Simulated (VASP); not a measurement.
# LiBr (Fm-3m) in VASP: single point with PBEsol

Aim: the single point of LiBr with PBEsol.

Everything below comes from runs of VASP 6.6.1. Logs are shortened: lines on timing, memory, paths and dates and some standing lists are left out, and cuts for length are marked.

## (1) The cell of the first run

Symmetry: Fm-3m, No. 225, cubic system. Conventional cell: a = 5.501 Å, b = 5.501 Å, c = 5.501 Å, α = 90.00°, β = 90.00°, γ = 90.00°. Within 3.6 Å of Li (site symmetry m-3m) lie 6 Br at 2.75 Å. Within 3.6 Å of Br (site symmetry m-3m) lie 6 Li at 2.75 Å.

## (2) Single point, PBEsol

The input, INCAR:

```
PREC     = Accurate       # precision mode
ENCUT    = 750            # plane-wave cutoff, eV
EDIFF    = 1E-6           # SCF threshold, eV
ISMEAR   = 0              # smearing method
SIGMA    = 0.01           # smearing width, eV
LREAL    = False          # projectors in reciprocal space
LASPH    = True           # aspherical terms in the spheres
NELM     = 120            # most SCF steps
ALGO     = Normal         # electronic algorithm
ISIF     = 2              # what is computed and relaxed
LWAVE    = False          # write WAVECAR
LCHARG   = True           # write CHGCAR
GGA      = PS             # functional
LELF     = True           # ELF
LVHAR    = True         
NBANDS   = 12             # bands
GGA_COMPAT= False        
LUSENCCL = False
```

The input, KPOINTS:

```
Automatic mesh
0
Gamma
  6 6 6
```

The input, POSCAR:

```
LiBr
1.0
    0.0000000000      2.7506500000      2.7506500000
    2.7506500000      0.0000000000      2.7506500000
    2.7506500000      2.7506500000      0.0000000000
Li Br
1 1
Direct
    0.0000000000      0.0000000000      0.0000000000
    0.5000000000      0.5000000000      0.5000000000
```

Potentials or basis: VASP PAW PBE potentials, release 64 (Li_sv, Br).

Started as:

```console
$ cat potpaw_PBE.64/Li_sv/POTCAR potpaw_PBE.64/Br/POTCAR > POTCAR
$ mpirun -np 1 vasp_std > vasp.out
```

OUTCAR:

```text
PREC = Accurate
   ENCUT = 750
   EDIFF = 1E-6
   ISMEAR = 0
   LREAL = False
   LASPH = True
   NELM = 120
   ISIF = 2
   GGA = PS

 ion  position               nearest neighbor table
   1  0.000  0.000  0.000-
   2  0.500  0.500  0.500-

  LATTYP: Found a face centered cubic cell.
 ALAT       =     5.5013000000

  Lattice vectors:

 A1 = (   0.0000000000,   2.7506500000,   2.7506500000)
 A2 = (   2.7506500000,   0.0000000000,   2.7506500000)
 A3 = (   2.7506500000,   2.7506500000,   0.0000000000)

Analysis of symmetry for initial positions (statically):
=====================================================================
 Subroutine PRICEL returns:
 Original cell was already a primitive cell.

 Routine SETGRP: Setting up the symmetry group for a
 face centered cubic supercell.

 Subroutine GETGRP returns: Found 48 space group operations
 (whereof 48 operations were pure point group operations)
 out of a pool of 48 trial point group operations.

The static configuration has the point symmetry O_h .

Analysis of symmetry for dynamics (positions and initial velocities):
=====================================================================
 Subroutine PRICEL returns:
 Original cell was already a primitive cell.

 Routine SETGRP: Setting up the symmetry group for a
 face centered cubic supercell.

 Subroutine GETGRP returns: Found 48 space group operations
 (whereof 48 operations were pure point group operations)
 out of a pool of 48 trial point group operations.

The dynamic configuration has the point symmetry O_h .

 Subroutine INISYM returns: Found 48 space group operations
 (whereof 48 operations are pure point group operations),
 and found     1 'primitive' translations

----------------------------------------------------------------------------------------

                                     Primitive cell

  volume of cell :      41.6233

  direct lattice vectors                    reciprocal lattice vectors
     0.000000000  2.750650000  2.750650000    -0.181775217  0.181775217  0.181775217
     2.750650000  0.000000000  2.750650000     0.181775217 -0.181775217  0.181775217
     2.750650000  2.750650000  0.000000000     0.181775217  0.181775217 -0.181775217

  length of vectors
     3.890006535  3.890006535  3.890006535     0.314843911  0.314843911  0.314843911

  position of ions in fractional coordinates (direct lattice)
     0.000000000  0.000000000  0.000000000
     0.500000000  0.500000000  0.500000000

  ion indices of the primitive-cell ions
   primitive index   ion index
                 1           1
                 2           2

----------------------------------------------------------------------------------------

 KPOINTS: Automatic mesh

Automatic generation of k-mesh.
 Grid dimensions read from file:
 generate k-points for:    6    6    6

 Generating k-lattice:

  Cartesian coordinates                     Fractional coordinates (reciprocal lattice)
    -0.030295869  0.030295869  0.030295869     0.166666667  0.000000000  0.000000000
     0.030295869 -0.030295869  0.030295869     0.000000000  0.166666667  0.000000000
     0.030295869  0.030295869 -0.030295869     0.000000000  0.000000000  0.166666667

  Length of vectors
     0.052473985  0.052473985  0.052473985

  Shift w.r.t. Gamma in fractional coordinates (k-lattice)
     0.000000000  0.000000000  0.000000000

 Subroutine IBZKPT returns following result:
 ===========================================

 Found     16 irreducible k-points:

 Following reciprocal coordinates:
            Coordinates               Weight
  0.000000  0.000000  0.000000      1.000000
  0.166667  0.000000  0.000000      8.000000
  0.333333  0.000000  0.000000      8.000000
  0.500000  0.000000  0.000000      4.000000
  0.166667  0.166667  0.000000      6.000000
  0.333333  0.166667  0.000000     24.000000
[... 8 lines left out ...]
 -0.333333  0.333333  0.166667     24.000000
 -0.333333  0.500000  0.166667     12.000000
   k-points           NKPTS =     16   k-points in BZ     NKDIM =     16   number of bands    NBANDS=     12
   number of dos      NEDOS =    301   number of ions     NIONS =      2
   total plane-waves  NPLWV =  46656
   dimension x,y,z NGX =    36 NGY =   36 NGZ =   36
   dimension x,y,z NGXF=    72 NGYF=   72 NGZF=   72
   ions per type =               1   1
   NGX,Y,Z   is equivalent  to a cutoff of  15.39, 15.39, 15.39 a.u.
   NGXF,Y,Z  is equivalent  to a cutoff of  30.77, 30.77, 30.77 a.u.
 SYSTEM =  unknown system
   PREC   = accura    normal or accurate (medium, high low for compatibility)
   ISTART =      0    job   : 0-new  1-cont  2-samecut
   ICHARG =      2    charge: 1-file 2-atom 10-const
   ISPIN  =      1    spin polarized calculation?
   LNONCOLLINEAR =      F non collinear calculations
   LSORBIT =      F    spin-orbit coupling
   LASPH  =      T    aspherical Exc in radial PAW
   ENCUT  =  750.0 eV  55.12 Ry    7.42 a.u.   8.69  8.69  8.69*2*pi/ulx,y,z
   NELM   =    120;   NELMIN=  2; NELMDL= -5     # of ELM steps
   EDIFF  = 0.1E-05   stopping-criterion for ELM
   LREAL  =      F    real-space projection
   EDIFFG = 0.1E-04   stopping-criterion for IOM
   NSW    =      0    number of steps for IOM
   IBRION =     -1    ionic relax: 0-MD 1-quasi-New 2-CG
   NFREE  =      0    steps in history (QN), initial steepest desc. (CG)
   ISIF   =      2    stress and relaxation
   ISYM   =      2    0-nonsym 1-usesym 2-fastsym
   POTIM  = 0.5000    time-step for ionic-motion
   TEBEG  =    0.0;   TEEND  =   0.0 temperature during run
   PSTRESS=    0.0 pullay stress
   NELECT =      10.0000    total number of electrons
   NUPDOWN=      -1.0000    fix difference up-down
   EMIN   =  10.00;   EMAX   =-10.00  energy-range for DOS
   EFERMI =   0.00;   METHOD = LEGACY
   ISMEAR =     0;   SIGMA  =   0.01  broadening in eV -4-tet -1-fermi 0-gaus
   EFERMI_NEDOS =   21; number of points for ismear=-14 and -15
   IALGO  =     38    algorithm
   IMIX   =      4    mixing-type and parameters
     AMIX     =   0.40;   BMIX     =  1.00
     AMIX_MAG =   1.60;   BMIX_MAG =  1.00
  volume/ion in A,a.u.               =      20.81       140.44
  Fermi-wavevector in a.u.,A,eV,Ry     =   1.017723  1.923217 14.092366  1.035760
  Thomas-Fermi vector in A             =   2.151140
   LORBIT       =      0    0 simple, 1 ext, 2 COOP (PROOUT), +10 PAW based schemes
   GGA     = PS    functional components
   LHFCALC =     F    Hartree Fock is set to
   AEXX    =    0.0000 exact exchange contribution
   IVDW    =     0    specifies the selected vdW correction
   LEPSILON=     F    determine dielectric tensor
   LRPA    =     F    only Hartree local field effects (RPA)
 non-spin polarized calculation
 Gauss-broadening in eV      SIGMA  =   0.01
  energy-cutoff  :      750.00
  volume of cell :       41.62
 maximum number of plane-waves:      1964
   NGX = 17   NGY = 17   NGZ = 17

 number of electron      10.0000001 magnetization

 Free energy of the ion-electron system (eV)
  ---------------------------------------------------
  ext. energy  EPLUGINS =         0.00000000
  ---------------------------------------------------
  free energy    TOTEN  =        -6.92660017 eV

  energy without entropy =       -6.92660017  energy(sigma->0) =       -6.92660017

 E-fermi :   0.4134     XC(G=0):  -8.5849

 val. band max:        0.2344774893   @ k =   0.0000   0.0000   0.0000
 cond. band min:       5.0011257109   @ k =   0.0000   0.0000   0.0000
 fundamental gap:      4.7666482216
 Fermi energy:         0.4133874579

 k-point     1 :       0.0000    0.0000    0.0000
  band No.  band energies     occupation
      1     -43.4380      2.00000
      2     -13.2237      2.00000
      3       0.2345      2.00000
      4       0.2345      2.00000
      5       0.2345      2.00000
      6       5.0011      0.00000
      7      10.6214      0.00000
      8      10.6214      0.00000
      9      10.6214      0.00000
     10      12.4036      0.00000
     11      12.4036      0.00000
     12      12.4036      0.00000

 k-point     2 :       0.1667    0.0000    0.0000
  band No.  band energies     occupation
      1     -43.4377      2.00000
      2     -13.1135      2.00000
      3      -0.7267      2.00000
      4       0.1616      2.00000
      5       0.1616      2.00000
      6       5.7941      0.00000
      7       9.6716      0.00000
      8      10.1112      0.00000
      9      10.1112      0.00000
     10      11.7207      0.00000
     11      11.7207      0.00000
     12      12.8679      0.00000

 k-point     3 :       0.3333    0.0000    0.0000
  band No.  band energies     occupation
      1     -43.4371      2.00000
      2     -12.8761      2.00000
      3      -2.1148      2.00000
      4       0.0284      2.00000
      5       0.0284      2.00000
      6       5.9390      0.00000
      7       8.7546      0.00000
      8       8.7546      0.00000
      9      10.6299      0.00000
     10      13.3888      0.00000
     11      13.6046      0.00000
     12      13.6046      0.00000
[... 166 lines left out ...]
 k-point    15 :      -0.3333    0.3333    0.1667
  band No.  band energies     occupation
      1     -43.4366      2.00000
      2     -12.6083      2.00000
      3      -2.2166      2.00000
      4      -1.5631      2.00000
      5      -0.6125      2.00000
      6       7.7819      0.00000
      7       8.0436      0.00000
      8       9.8357      0.00000
      9      10.1967      0.00000
     10      13.3436      0.00000
     11      14.1290      0.00000
     12      17.1594      0.00000

 k-point    16 :      -0.3333    0.5000    0.1667
  band No.  band energies     occupation
      1     -43.4365      2.00000
      2     -12.5584      2.00000
      3      -2.3437      2.00000
      4      -1.4818      2.00000
      5      -0.9232      2.00000
      6       7.3051      0.00000
      7       8.3943      0.00000
      8       9.9397      0.00000
      9      10.6408      0.00000
     10      13.2476      0.00000
     11      15.4183      0.00000
     12      17.4210      0.00000

------------------------ aborting loop because EDIFF is reached ----------------------------------------

  FORCE on cell =-STRESS in cart. coord.  units (eV):
  Direction    XX          YY          ZZ          XY          YZ          ZX
  --------------------------------------------------------------------------------------
  -------------------------------------------------------------------------------------
  Total       -0.3381033     -0.3381033     -0.3381033      0.0000000      0.0000000      0.0000000
  in kB      -13.0143935    -13.0143935    -13.0143935      0.0000000      0.0000000      0.0000000
  external PRESSURE =     -13.0143935 kB  Pullay stress =       0.0000000 kB

 VOLUME and BASIS-vectors are now :
 -----------------------------------------------------------------------------
  energy-cutoff  :      750.00
  volume of cell :       41.62
      direct lattice vectors                 reciprocal lattice vectors
     0.000000000  2.750650000  2.750650000    -0.181775217  0.181775217  0.181775217
     2.750650000  0.000000000  2.750650000     0.181775217 -0.181775217  0.181775217
     2.750650000  2.750650000  0.000000000     0.181775217  0.181775217 -0.181775217

 POSITION                                       TOTAL-FORCE (eV/Angst)
 -----------------------------------------------------------------------------------
      0.00000      0.00000      0.00000         0.000000      0.000000      0.000000
      2.75065      2.75065      2.75065         0.000000     -0.000000     -0.000000
 -----------------------------------------------------------------------------------
    total drift:                                0.000000      0.000000      0.000000

  FREE ENERGIE OF THE ION-ELECTRON SYSTEM (eV)
  ---------------------------------------------------
  free  energy   TOTEN  =        -6.9266001745 eV

  energy  without entropy=       -6.9266001745  energy(sigma->0) =       -6.92660017
```

It took 21 s on 1 × NVIDIA H100 80GB with 1 thread of AMD EPYC 7R13 (Zen 3), shared host; peak memory 1.3 GiB.

What came out:

* Free energy: -6.9266 eV
* Pressure: -1.3 GPa
* Band gap on the k mesh: 4.77 eV

Levels at points of the mesh, in eV from the valence-band top:
| k point | band 2 | band 3 | band 4 | band 5 | band 6 | band 7 | band 8 | band 9 |
| --- | --- | --- | --- | --- | --- | --- | --- | --- |
| (0.00, 0.00, 0.00) | -13.46 | 0.00 | 0.00 | 0.00 | 4.77 | 10.39 | 10.39 | 10.39 |
| (0.50, 0.00, 0.00) | -12.98 | -2.93 | -0.27 | -0.27 | 5.46 | 8.03 | 8.03 | 11.66 |
| (0.50, 0.50, 0.00) | -12.79 | -2.93 | -1.15 | -1.15 | 6.16 | 6.94 | 11.49 | 12.35 |

Caveat: the PAW data sets were made with another functional, which shifts forces and pressure a little.
